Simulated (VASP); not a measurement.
# Al3O in VASP: notebook, part 2 of 2

VASP 6.6.1.

**4. Single point, PBE**

Input file INCAR:

```
PREC = Accurate
ENCUT = 520
EDIFF = 1E-6
ISMEAR = 0
SIGMA = 0.1
LREAL = F
LASPH = T
NELM = 100
ALGO = Normal
ISIF = 2
LWAVE = F
LCHARG = F
LDIPOL = T
IDIPOL = 3
DIPOL = 0.5 0.5 0.351
GGA = PE
NBANDS = 16
```

Input file KPOINTS:

```
regular mesh
0
Gamma
  9 9 1
```

Input file POSCAR:

```
Al3O
1.0
    2.8571514048      0.0000000000      0.0000000000
   -1.4285757024      2.4743656990      0.0000000000
    0.0000000000      0.0000000000     20.1016425027
Al O
3 1
Direct
    0.6666666667      0.3333333333      0.1989887145
    0.3333333333      0.6666666667      0.3134533097
    0.0000000000      0.0000000000      0.4279074459
    0.6666666667      0.3333333333      0.4642253571
```

Potentials or basis: VASP PAW PBE potentials, release 64 (Al, O).

Launch:

```console
cat potpaw_PBE.64/Al/POTCAR potpaw_PBE.64/O/POTCAR > POTCAR
mpirun -np 1 vasp_std > vasp.out
```

OUTCAR:

```text
PREC = Accurate
   ENCUT = 520
   EDIFF = 1E-6
   ISMEAR = 0
   LREAL = F
   LASPH = T
   NELM = 100
   ISIF = 2
   GGA = PE

 ion  position               nearest neighbor table
   1  0.667  0.333  0.199-   2 2.83   2 2.83   2 2.83
   2  0.333  0.667  0.313-   3 2.83   3 2.83   3 2.83   1 2.83   1 2.83   1 2.83
   3  0.000  0.000  0.428-   4 1.80   4 1.80   4 1.80   2 2.83   2 2.83   2 2.83
   4  0.667  0.333  0.464-   3 1.80   3 1.80   3 1.80

  LATTYP: Found a hexagonal cell.
 ALAT       =     2.8571514048
 C/A-ratio  =     7.0355538278

  Lattice vectors:

 A1 = (   2.8571514048,   0.0000000000,   0.0000000000)
 A2 = (  -1.4285757024,   2.4743656990,   0.0000000000)
 A3 = (   0.0000000000,   0.0000000000,  20.1016425027)

Analysis of symmetry for initial positions (statically):
=====================================================================
 Subroutine PRICEL returns:
 Original cell was already a primitive cell.

 Routine SETGRP: Setting up the symmetry group for a
 hexagonal supercell.

[... 167 lines left out ...]
 Fermi energy:         0.2637555943

 k-point     1 :       0.0000    0.0000    0.0000
  band No.  band energies     occupation
      1     -20.9314      2.00000
      2     -10.2431      2.00000
      3      -8.1870      2.00000
      4      -5.6004      2.00000
      5      -4.3410      2.00000
      6      -4.3410      2.00000
[... 205 lines left out ...]
      3      -7.2157      2.00000
      4      -4.6629      2.00000
      5      -2.4699      2.00000
      6      -2.2552      2.00000
[... 8 lines left out ...]
     15       8.3294      0.00000
     16       8.4453      0.00000

------------------------ aborting loop because EDIFF is reached ----------------------------------------

 vacuum level on the upper side and lower side of the slab       (xc-potential included)         0.483        -0.525

  FORCE on cell =-STRESS in cart. coord.  units (eV):
  Direction    XX          YY          ZZ          XY          YZ          ZX
  --------------------------------------------------------------------------------------
  -------------------------------------------------------------------------------------
  Total        1.2550875      1.2550875      1.1322592      0.0000000      0.0000000      0.0000000
  in kB       14.1499822     14.1499822     12.7652036      0.0000000      0.0000000      0.0000000
  external PRESSURE =      13.6883893 kB  Pullay stress =       0.0000000 kB

 VOLUME and BASIS-vectors are now :
 -----------------------------------------------------------------------------
  energy-cutoff  :      520.00
  volume of cell :      142.11
      direct lattice vectors                 reciprocal lattice vectors
     2.857151405  0.000000000  0.000000000     0.349998953  0.202071990  0.000000000
    -1.428575702  2.474365699  0.000000000     0.000000000  0.404143979  0.000000000
     0.000000000  0.000000000 20.101642503     0.000000000  0.000000000  0.049747179

 POSITION                                       TOTAL-FORCE (eV/Angst)
 -----------------------------------------------------------------------------------
      1.42858      0.82479      4.00000        -0.000000      0.000000     -0.105716
     -0.00000      1.64958      6.30093         0.000000      0.000000     -0.299672
      0.00000      0.00000      8.60164         0.000000     -0.000000      0.428084
      1.42858      0.82479      9.33169        -0.000000      0.000000     -0.022696
 -----------------------------------------------------------------------------------
    total drift:                               -0.000000      0.000000      0.000918

  FREE ENERGIE OF THE ION-ELECTRON SYSTEM (eV)
  ---------------------------------------------------
  free  energy   TOTEN  =       -20.1590628933 eV

  energy  without entropy=      -20.1434369036  energy(sigma->0) =      -20.15124990

 vacuum level on the upper side and lower side of the slab         5.155         4.100
```

OSZICAR:

```text
N       E                     dE             d eps       ncg     rms          rms(c)
DAV:   1     0.788559255128E+02    0.78856E+02   -0.51684E+03   384   0.682E+02
DAV:   2    -0.117054197618E+02   -0.90561E+02   -0.81957E+02   512   0.150E+02
DAV:   3    -0.220626941828E+02   -0.10357E+02   -0.10251E+02   552   0.557E+01
[... 14 lines left out ...]
DAV:  18    -0.201589726220E+02   -0.87513E-04   -0.47901E-06   464   0.821E-03    0.254E-03
DAV:  19    -0.201590473601E+02   -0.74738E-04   -0.71477E-06   448   0.914E-03    0.145E-03
DAV:  20    -0.201590607757E+02   -0.13416E-04   -0.12327E-06   432   0.563E-03    0.762E-04
DAV:  21    -0.201590626955E+02   -0.19198E-05   -0.19276E-07   408   0.222E-03    0.365E-04
DAV:  22    -0.201590628933E+02   -0.19778E-06   -0.32199E-08   448   0.990E-04
   1 F= -.20159063E+02 E0= -.20151250E+02  d E =-.156260E-01
```

Wall time 47 s (1 thread of Intel Xeon Platinum 8488C (Sapphire Rapids), shared host); peak memory 0.23 GiB.

What came out:

```
Free energy   : -20.1591 eV
Largest force : 0.428 eV/Å
```

Forces in eV/Å, atoms in the order of the input:
```
Al   0.000  0.000 -0.106
Al   0.000  0.000 -0.300
Al   0.000  0.000  0.428
O    0.000  0.000 -0.023
```

Caveat: an odd number of electrons without spin polarisation forces a metal; a magnetic or distorted state may lie lower.

**5. Relaxation of the atoms, PBE**

Input file INCAR:

```
ALGO = Normal ; DIPOL = 0.5 0.5 0.365
EDIFF = 1E-6 ; EDIFFG = -0.025
ENCUT = 520 ; GGA = PE
IBRION = 2 ; IDIPOL = 3
ISIF = 2 ; ISMEAR = 0
LASPH = T ; LCHARG = F
LDIPOL = T ; LREAL = F
LWAVE = F ; NELM = 60
NSW = 36 ; PREC = Accurate
SIGMA = 0.1
```

Input file KPOINTS:

```
k-points
0
Gamma
  9 9 1
```

Input file POSCAR:

```
Al3O
1.0
    2.8571514048      0.0000000000      0.0000000000
   -1.4285757024      2.4743656990      0.0000000000
    0.0000000000      0.0000000000     20.1016425027
Al O
3 1
Selective dynamics
Direct
    0.6666666667      0.3333333333      0.1989887145  F F F
    0.3333333333      0.6666666667      0.3134533097  F F F
    0.0000000000      0.0000000000      0.4279074459  F F F
    0.0000000000      0.0000000000      0.5214321417  F F T
```

Potentials or basis: VASP PAW PBE potentials, release 64 (Al, O).

Launch:

```console
cat potpaw_PBE.64/Al/POTCAR potpaw_PBE.64/O/POTCAR > POTCAR
mpirun -np 1 vasp_std > vasp.out
```

OUTCAR:

```text
EDIFF = 1E-6
   EDIFFG = -0.025
   ENCUT = 520
   GGA = PE
   IBRION = 2
   ISIF = 2
   ISMEAR = 0
   LASPH = T
   LREAL = F
   NELM = 60
   NSW = 36
   PREC = Accurate

 ion  position               nearest neighbor table
   1  0.667  0.333  0.199-   2 2.83   2 2.83   2 2.83
   2  0.333  0.667  0.313-   3 2.83   3 2.83   3 2.83   1 2.83   1 2.83   1 2.83
   3  0.000  0.000  0.428-   4 1.88   2 2.83   2 2.83   2 2.83
   4  0.000  0.000  0.521-   3 1.88

  LATTYP: Found a hexagonal cell.
 ALAT       =     2.8571514048
 C/A-ratio  =     7.0355538278

  Lattice vectors:

 A1 = (   2.8571514048,   0.0000000000,   0.0000000000)
 A2 = (  -1.4285757024,   2.4743656990,   0.0000000000)
 A3 = (   0.0000000000,   0.0000000000,  20.1016425027)

Analysis of symmetry for initial positions (statically):
=====================================================================
 Subroutine PRICEL returns:
 Original cell was already a primitive cell.

 Routine SETGRP: Setting up the symmetry group for a
 hexagonal supercell.

 Subroutine GETGRP returns: Found  6 space group operations
 (whereof  6 operations were pure point group operations)
 out of a pool of 24 trial point group operations.

The static configuration has the point symmetry C_3v.

Analysis of symmetry for dynamics (positions and initial velocities):
=====================================================================
 Subroutine PRICEL returns:
 Original cell was already a primitive cell.

 Routine SETGRP: Setting up the symmetry group for a
 hexagonal supercell.

 Subroutine GETGRP returns: Found  6 space group operations
 (whereof  6 operations were pure point group operations)
 out of a pool of 24 trial point group operations.

The dynamic configuration has the point symmetry C_3v.

[... 144 lines left out ...]

 number of electron      15.0000004 magnetization

 Free energy of the ion-electron system (eV)
  ---------------------------------------------------
  ext. energy  EPLUGINS =         0.00000000
  ---------------------------------------------------
  free energy    TOTEN  =       -15.29115239 eV

  energy without entropy =      -15.27376722  energy(sigma->0) =      -15.28245981

------------------------ aborting loop because EDIFF is reached ----------------------------------------

  FORCE on cell =-STRESS in cart. coord.  units (eV):
  Direction    XX          YY          ZZ          XY          YZ          ZX
  --------------------------------------------------------------------------------------
  -------------------------------------------------------------------------------------
  Total        0.0196138      0.0196138     -5.7323301     -0.0000000      0.0000000      0.0000000
  in kB        0.2211278      0.2211278    -64.6268643     -0.0000000      0.0000000      0.0000000
  external PRESSURE =     -21.3948696 kB  Pullay stress =       0.0000000 kB
[... 101 lines left out ...]
--------------------------------------- Ionic step        4  -------------------------------------------

 number of electron      15.0000005 magnetization

 dipolmoment           0.000000      0.000000      0.225297 electrons x Angstroem

 Free energy of the ion-electron system (eV)
  ---------------------------------------------------
  ext. energy  EPLUGINS =         0.00000000
  ---------------------------------------------------
  free energy    TOTEN  =       -15.62043401 eV

  energy without entropy =      -15.60192958  energy(sigma->0) =      -15.61118180

 E-fermi :  -1.5105     XC(G=0):  -4.9498

 val. band max:       -1.5208274980   @ k =   0.3333   0.2222   0.0000
 cond. band min:      -1.4654209444   @ k =   0.3333   0.3333   0.0000
 fundamental gap:      0.0554065536
 Fermi energy:        -1.5105107031

 k-point     1 :       0.0000    0.0000    0.0000
  band No.  band energies     occupation
      1     -18.4696      2.00000
      2     -11.9900      2.00000
      3     -10.0031      2.00000
      4      -7.0522      2.00000
      5      -4.3522      2.00000
      6      -2.0338      2.00000
      7      -1.1773      0.00000
      8      -1.1773      0.00000
      9       1.0914      0.00000
     10       2.8736      0.00000
     11       4.8597      0.00000
[... 142 lines left out ...]
  band No.  band energies     occupation
      1     -17.5848      2.00000
      2      -4.4096      2.00000
      3      -4.3694      2.00000
      4      -4.3482      2.00000
      5      -3.6786      2.00000
      6      -3.6040      2.00000
      7      -3.3769      2.00000
      8      -2.2667      2.00000
      9      -1.9994      2.00000
     10      -1.4654      0.52369
     11       0.7369      0.00000

------------------------ aborting loop because EDIFF is reached ----------------------------------------

 vacuum level on the upper side and lower side of the slab       (xc-potential included)         2.679        -2.979

  FORCE on cell =-STRESS in cart. coord.  units (eV):
  Direction    XX          YY          ZZ          XY          YZ          ZX
  --------------------------------------------------------------------------------------
  -------------------------------------------------------------------------------------
  Total        0.5405577      0.5405577     -0.2016282     -0.0000000      0.0000000      0.0000000
  in kB        6.0943018      6.0943018     -2.2731770     -0.0000000      0.0000000      0.0000000
  external PRESSURE =       3.3051422 kB  Pullay stress =       0.0000000 kB
[... 19 lines left out ...]
  FREE ENERGIE OF THE ION-ELECTRON SYSTEM (eV)
  ---------------------------------------------------
  free  energy   TOTEN  =       -15.6204340102 eV

  energy  without entropy=      -15.6019295825  energy(sigma->0) =      -15.61118180

 reached required accuracy - stopping structural energy minimisation

 vacuum level on the upper side and lower side of the slab         8.106         2.283
```

OSZICAR:

```text
N       E                     dE             d eps       ncg     rms          rms(c)
DAV:   1     0.791269157450E+02    0.79127E+02   -0.52839E+03   264   0.994E+02
DAV:   2    -0.394000652060E+01   -0.83067E+02   -0.77598E+02   402   0.178E+02
DAV:   3    -0.181233025415E+02   -0.14183E+02   -0.12514E+02   345   0.725E+01
[... 67 lines left out ...]
DAV:   4    -0.156204250243E+02   -0.11741E-02   -0.23278E-03   304   0.354E-01    0.230E-02
DAV:   5    -0.156204479060E+02   -0.22882E-04   -0.18653E-04   324   0.989E-02    0.356E-02
DAV:   6    -0.156204314899E+02    0.16416E-04   -0.21045E-05   335   0.391E-02    0.759E-03
DAV:   7    -0.156204332234E+02   -0.17335E-05   -0.27696E-06   288   0.153E-02    0.139E-03
DAV:   8    -0.156204340102E+02   -0.78676E-06   -0.12444E-07   162   0.356E-03
   4 F= -.15620434E+02 E0= -.15611182E+02  d E =-.329282E+00
```

Run time: 86 s. Hardware: 1 thread of Intel Xeon Platinum 8488C (Sapphire Rapids), shared host; peak memory 0.27 GiB.

Results:

- Free energy: -15.6204 eV
- Energy gained by relaxing: 82.3 meV/atom
- Ionic steps: 4

Step by step:
| step | energy change (eV) | largest force on free atoms (eV/Å) | pressure (GPa) |
| --- | --- | --- | --- |
| 1 | 0.0000 | 2.8272 | -2.14 |
| 2 | -0.2930 | 1.2157 | -0.60 |
| 3 | -0.3290 | 0.1180 | 0.43 |
| 4 | -0.3293 | 0.0200 | 0.33 |

Final structure:
```yaml
crystal:
  lattice:
    - [2.85715, 0.00000, 0.00000]
    - [-1.42858, 2.47437, 0.00000]
    - [0.00000, 0.00000, 20.10164]
  atoms:
    - { symbol: Al, position: [0.66667, 0.33333, 0.19899] }
    - { symbol: Al, position: [0.33333, 0.66667, 0.31345] }
    - { symbol: Al, position: [0.00000, 0.00000, 0.42791] }
    - { symbol: O, position: [0.00000, 0.00000, 0.51188] }
```

Caveat: an odd number of electrons without spin polarisation forces a metal; a magnetic or distorted state may lie lower.

**6. Relaxation of the atoms, PBE**

Input file INCAR:

```
SYSTEM = Al3O
ALGO = Normal ; DIPOL = 0.5 0.5 0.349
EDIFF = 1E-6 ; EDIFFG = -0.025
ENCUT = 520 ; GGA = PE
IBRION = 2 ; IDIPOL = 3
ISIF = 2 ; ISMEAR = 0
LASPH = .TRUE. ; LCHARG = .FALSE.
LDIPOL = .TRUE. ; LREAL = .FALSE.
LWAVE = .FALSE. ; NELM = 60
NSW = 36 ; PREC = Accurate
SIGMA = 0.1
```

Input file KPOINTS:

```
k-points
0
G
  9 9 1
  0 0 0
```

Edit POSCAR of step 5 so:

```diff
@@ -12,2 +12,2 @@
     0.0000000000      0.0000000000      0.4279074459  F F F
-    0.0000000000      0.0000000000      0.5214321417  F F T
+    0.3333333333      0.6666666667      0.4558614752  F F T
```

Potentials or basis: VASP PAW PBE potentials, release 64 (Al, O).

Launch:

```console
cat potpaw_PBE.64/Al/POTCAR potpaw_PBE.64/O/POTCAR > POTCAR
mpirun -np 1 vasp_std > vasp.out
```

It took 69 s on 1 thread of Intel Xeon Platinum 8488C (Sapphire Rapids), shared host; peak memory 0.27 GiB.

Results (log left out):

- Free energy: -19.9936 eV
- Energy gained by relaxing: 68.9 meV/atom
- Ionic steps: 3

Step by step:
```
step  energy change (eV)  largest force on free atoms (eV/Å)  pressure (GPa)
   1              0.0000                              3.0246            3.61
   2             -0.2651                              0.5924            1.55
   3             -0.2756                              0.0164            1.10
```

Final structure:
```
Al O
1.0
     2.85715    0.00000    0.00000
    -1.42858    2.47437    0.00000
     0.00000    0.00000   20.10164
Al O
3 1
Direct
  0.66667 0.33333 0.19899
  0.33333 0.66667 0.31345
  0.00000 0.00000 0.42791
  0.33333 0.66667 0.46485
```

Levels at points of the mesh, in eV from the Fermi level:
| k point | band 3 | band 4 | band 5 | band 6 | band 7 | band 8 | band 9 | band 10 | band 11 |
| --- | --- | --- | --- | --- | --- | --- | --- | --- | --- |
| (0.00, 0.00, 0.00) | -8.54 | -5.98 | -4.82 | -4.82 | -3.25 | 0.55 | 3.19 | 4.28 | 4.69 |

Caveat: an odd number of electrons without spin polarisation forces a metal; a magnetic or distorted state may lie lower.
